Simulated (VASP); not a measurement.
# LiMg2 (P1) in VASP: single point with PBEsol

Aim: the single point of LiMg2 with PBEsol.

Program: VASP 6.6.1. These are calculated values, not measurements. Logs are shortened: lines on timing, memory, paths and dates and some standing lists are left out, and cuts for length are marked.

### 1 The cell of the first run

The typed cell holds 3 atoms: a = 5.703 Å, b = 5.614 Å, c = 3.418 Å, α = 107.49°, β = 108.32°, γ = 35.56°.

### 2 Single point, PBEsol

The input, INCAR:

```
SYSTEM = LiMg2
PREC     = Accurate       ! precision mode
ENCUT    = 880            ! plane-wave cutoff, eV
EDIFF    = 1E-6           ! SCF threshold, eV
ISMEAR   = 0              ! smearing method
SIGMA    = 0.1            ! smearing width, eV
LREAL    = .FALSE.        ! projectors in reciprocal space
LASPH    = .TRUE.         ! aspherical terms in the spheres
NELM     = 120            ! most SCF steps
ALGO     = Normal         ! electronic algorithm
ISIF     = 2              ! what is computed and relaxed
LWAVE    = .FALSE.        ! write WAVECAR
LCHARG   = .TRUE.         ! write CHGCAR
GGA      = PS             ! functional
LELF     = .TRUE.         ! ELF
LVHAR    = .TRUE.       
NBANDS   = 18             ! bands
GGA_COMPAT= .FALSE.
```

The input, KPOINTS:

```
regular mesh
0
G
  1 1 1
  0 0 0
```

The input, POSCAR:

```
LiMg2
1.0
    5.4110695892     -1.8009117606     -0.0311525830
    5.3648309508      1.6555172461      0.0083656881
   -1.0963250381      0.0523011650      3.2373463812
Li Mg
1 2
Direct
    0.4830778819      0.5097273964      0.4905383445
    0.8383738594      0.8507233062      0.8405603682
    0.1702219896      0.1456674872      0.1499823969
```

Potentials or basis: VASP PAW PBE potentials, release 64 (Li_sv, Mg_sv).

Command:

```console
$ cat potpaw_PBE.64/Li_sv/POTCAR potpaw_PBE.64/Mg_sv/POTCAR > POTCAR
$ mpirun -np 1 vasp_gam > vasp.out
```

OUTCAR:

```text
SYSTEM = LiMg2
   PREC = Accurate
   ENCUT = 880
   EDIFF = 1E-6
   ISMEAR = 0
   LREAL = .FALSE.
   LASPH = .TRUE.
   NELM = 120
   ISIF = 2
   GGA = PS

 ion  position               nearest neighbor table
   1  0.483  0.510  0.491-
   2  0.838  0.851  0.841-
   3  0.170  0.146  0.150-

  LATTYP: Found a triclinic cell.
 ALAT       =     3.4183439840
 B/A-ratio  =     1.4004316279
 C/A-ratio  =     1.6463345628
 COS(alpha) =     0.0030918490
 COS(beta)  =     0.3075831958
 COS(gamma) =     0.6921027864

  Lattice vectors:

 A1 = (  -1.0963250381,   0.0523011650,   3.2373463812)
 A2 = (  -1.0500863997,  -3.4041278417,   3.1978281101)
 A3 = (   4.2685059127,   1.7078184111,   3.2457120693)

Analysis of symmetry for initial positions (statically):
=====================================================================
 Subroutine PRICEL returns:
 Original cell was already a primitive cell.

 Routine SETGRP: Setting up the symmetry group for a
 triclinic supercell.

 Subroutine GETGRP returns: Found  1 space group operations
 (whereof  1 operations were pure point group operations)
 out of a pool of  2 trial point group operations.

The static configuration has the point symmetry C_1 .

Analysis of symmetry for dynamics (positions and initial velocities):
=====================================================================
 Subroutine PRICEL returns:
 Original cell was already a primitive cell.

 Routine SETGRP: Setting up the symmetry group for a
 triclinic supercell.

 Subroutine GETGRP returns: Found  1 space group operations
 (whereof  1 operations were pure point group operations)
 out of a pool of  2 trial point group operations.

The dynamic configuration has the point symmetry C_1 .

 Subroutine INISYM returns: Found  1 space group operations
 (whereof  1 operations are pure point group operations),
 and found     1 'primitive' translations

----------------------------------------------------------------------------------------

                                     Primitive cell

  volume of cell :      60.2273

  direct lattice vectors                    reciprocal lattice vectors
     5.411069589 -1.800911761 -0.031152583     0.088980325 -0.288523410  0.034794383
     5.364830951  1.655517246  0.008365688     0.096775803  0.290289480  0.028083266
    -1.096325038  0.052301165  3.237346381     0.000606166 -0.003526568  0.309157217

  length of vectors
     5.702975342  5.614465110  3.418343984     0.303930758  0.307281968  0.309177925

  position of ions in fractional coordinates (direct lattice)
     0.483077882  0.509727396  0.490538345
     0.838373859  0.850723306  0.840560368
     0.170221990  0.145667487  0.149982397

  ion indices of the primitive-cell ions
   primitive index   ion index
                 1           1
                 2           2
                 3           3

----------------------------------------------------------------------------------------

 KPOINTS: regular mesh

Automatic generation of k-mesh.
 Grid dimensions read from file:
 generate k-points for:    1    1    1

 Generating k-lattice:

  Cartesian coordinates                     Fractional coordinates (reciprocal lattice)
     0.088980325 -0.288523410  0.034794383     1.000000000  0.000000000  0.000000000
     0.096775803  0.290289480  0.028083266    -0.000000000  1.000000000  0.000000000
     0.000606166 -0.003526568  0.309157217     0.000000000  0.000000000  1.000000000

  Length of vectors
     0.303930758  0.307281968  0.309177925

  Shift w.r.t. Gamma in fractional coordinates (k-lattice)
     0.000000000  0.000000000  0.000000000

 Subroutine IBZKPT returns following result:
 ===========================================

 Found      1 irreducible k-points:

 Following reciprocal coordinates:
            Coordinates               Weight
  0.000000  0.000000  0.000000      1.000000
   k-points           NKPTS =      1   k-points in BZ     NKDIM =      1   number of bands    NBANDS=     18
   number of dos      NEDOS =    301   number of ions     NIONS =      3
   total plane-waves  NPLWV = 108864
   dimension x,y,z NGX =    56 NGY =   54 NGZ =   36
   dimension x,y,z NGXF=   112 NGYF=  108 NGZF=   72
   ions per type =               1   2
   NGX,Y,Z   is equivalent  to a cutoff of  16.32, 15.99, 17.51 a.u.
   NGXF,Y,Z  is equivalent  to a cutoff of  32.65, 31.98, 35.02 a.u.
 SYSTEM =  LiMg2
   PREC   = accura    normal or accurate (medium, high low for compatibility)
   ISTART =      0    job   : 0-new  1-cont  2-samecut
   ICHARG =      2    charge: 1-file 2-atom 10-const
   ISPIN  =      1    spin polarized calculation?
   LNONCOLLINEAR =      F non collinear calculations
   LSORBIT =      F    spin-orbit coupling
   LASPH  =      T    aspherical Exc in radial PAW
   ENCUT  =  880.0 eV  64.68 Ry    8.04 a.u.  13.79 13.58  8.27*2*pi/ulx,y,z
   NELM   =    120;   NELMIN=  2; NELMDL= -5     # of ELM steps
   EDIFF  = 0.1E-05   stopping-criterion for ELM
   LREAL  =      F    real-space projection
   EDIFFG = 0.1E-04   stopping-criterion for IOM
   NSW    =      0    number of steps for IOM
   IBRION =     -1    ionic relax: 0-MD 1-quasi-New 2-CG
   NFREE  =      0    steps in history (QN), initial steepest desc. (CG)
   ISIF   =      2    stress and relaxation
   ISYM   =      2    0-nonsym 1-usesym 2-fastsym
   POTIM  = 0.5000    time-step for ionic-motion
   TEBEG  =    0.0;   TEEND  =   0.0 temperature during run
   PSTRESS=    0.0 pullay stress
   NELECT =      23.0000    total number of electrons
   NUPDOWN=      -1.0000    fix difference up-down
   EMIN   =  10.00;   EMAX   =-10.00  energy-range for DOS
   EFERMI =   0.00;   METHOD = LEGACY
   ISMEAR =     0;   SIGMA  =   0.10  broadening in eV -4-tet -1-fermi 0-gaus
   EFERMI_NEDOS =   21; number of points for ismear=-14 and -15
   IALGO  =     38    algorithm
   IMIX   =      4    mixing-type and parameters
     AMIX     =   0.40;   BMIX     =  1.00
     AMIX_MAG =   1.60;   BMIX_MAG =  1.00
  volume/ion in A,a.u.               =      20.08       135.48
  Fermi-wavevector in a.u.,A,eV,Ry     =   1.187735  2.244494 19.193942  1.410715
  Thomas-Fermi vector in A             =   2.323880
   LORBIT       =      0    0 simple, 1 ext, 2 COOP (PROOUT), +10 PAW based schemes
   GGA     = PS    functional components
   LHFCALC =     F    Hartree Fock is set to
   AEXX    =    0.0000 exact exchange contribution
   IVDW    =     0    specifies the selected vdW correction
   LEPSILON=     F    determine dielectric tensor
   LRPA    =     F    only Hartree local field effects (RPA)
 non-spin polarized calculation
 Gauss-broadening in eV      SIGMA  =   0.10
  energy-cutoff  :      880.00
  volume of cell :       60.23
 maximum number of plane-waves:      1790
 NGX is ok and might be reduce to    54
   NGX = 27   NGY = 27   NGZ = 17

 number of electron      22.9999997 magnetization

 Free energy of the ion-electron system (eV)
  ---------------------------------------------------
  ext. energy  EPLUGINS =         0.00000000
  ---------------------------------------------------
  free energy    TOTEN  =        -8.67781055 eV

  energy without entropy =       -8.62138933  energy(sigma->0) =       -8.64959994

 E-fermi :   1.4253     XC(G=0):  -8.5574

 val. band max:        1.4252849161   @ k =   0.0000   0.0000   0.0000
 cond. band min:       7.7874907787   @ k =   0.0000   0.0000   0.0000
 fundamental gap:      6.3622058626
 Fermi energy:         1.4252855206

 k-point     1 :       0.0000    0.0000    0.0000
  band No.  band energies     occupation
      1     -73.5401      2.00000
      2     -73.3899      2.00000
      3     -43.0314      2.00000
      4     -40.4962      2.00000
      5     -40.4917      2.00000
      6     -40.4897      2.00000
      7     -40.3459      2.00000
      8     -40.3421      2.00000
      9     -40.3329      2.00000
     10      -4.1998      2.00000
     11       1.1071      1.99999
     12       1.4253      1.00001
     13       7.7875      0.00000
     14       8.1215      0.00000
     15       8.1533      0.00000
     16       8.2411      0.00000
     17       8.4762      0.00000
     18       9.3795      0.00000

------------------------ aborting loop because EDIFF is reached ----------------------------------------

  FORCE on cell =-STRESS in cart. coord.  units (eV):
  Direction    XX          YY          ZZ          XY          YZ          ZX
  --------------------------------------------------------------------------------------
  -------------------------------------------------------------------------------------
  Total       16.5199727    -11.6936661     -8.3908350      0.4843415     -0.1704757      9.5698010
  in kB      439.4672065   -311.0769541   -223.2144614     12.8845377     -4.5350255    254.5775223
  external PRESSURE =     -31.6080697 kB  Pullay stress =       0.0000000 kB

 VOLUME and BASIS-vectors are now :
 -----------------------------------------------------------------------------
  energy-cutoff  :      880.00
  volume of cell :       60.23
      direct lattice vectors                 reciprocal lattice vectors
     5.411069589 -1.800911761 -0.031152583     0.088980325 -0.288523410  0.034794383
     5.364830951  1.655517246  0.008365688     0.096775803  0.290289480  0.028083266
    -1.096325038  0.052301165  3.237346381     0.000606166 -0.003526568  0.309157217

 POSITION                                       TOTAL-FORCE (eV/Angst)
 -----------------------------------------------------------------------------------
      4.81078     -0.00046      1.57726         0.166381     -0.116679      0.067668
      8.17896     -0.05749      2.70218        -0.100173     -0.028145     -0.050312
      1.53814     -0.05756      0.48146        -0.066208      0.144824     -0.017356
 -----------------------------------------------------------------------------------
    total drift:                               -0.000945      0.000087      0.000194

  FREE ENERGIE OF THE ION-ELECTRON SYSTEM (eV)
  ---------------------------------------------------
  free  energy   TOTEN  =        -8.6778105529 eV

  energy  without entropy=       -8.6213893257  energy(sigma->0) =       -8.64959994
```

It took 6.9 s on 1 thread of Intel Xeon 6975P-C (Granite Rapids), shared host; peak memory 0.28 GiB.

Results:

```yaml
Free_energy: -8.6778 eV
Pressure: -3.2 GPa
Largest_force: 0.214 eV/Å
Band_gap_on_the_k_mesh: zero (an odd number of electrons rules out a gap without spin polarisation)
```

Forces in eV/Å, atoms in the order of the input:
```
Li   0.166 -0.117  0.068
Mg  -0.100 -0.028 -0.050
Mg  -0.066  0.145 -0.017
```

Stress tensor (GPa, compression positive):
```
 43.95   1.29  25.46
  1.29 -31.11  -0.45
 25.46  -0.45 -22.32
```

Levels at points of the mesh, in eV from the Fermi level:
```tsv
k point	band 7	band 8	band 9	band 10	band 11	band 12	band 13	band 14	band 15	band 16
(0.00, 0.00, 0.00)	-41.77	-41.77	-41.76	-5.63	-0.32	0.00	6.36	6.70	6.73	6.82
```

Caveat: the k points lie up to 1.94 Å⁻¹ apart, too coarse for converged energies and pressures of a metal; the PAW data sets were made with another functional, which shifts forces and pressure a little.

The gap in the log of VASP goes by the Fermi energy; the results here count the filled bands.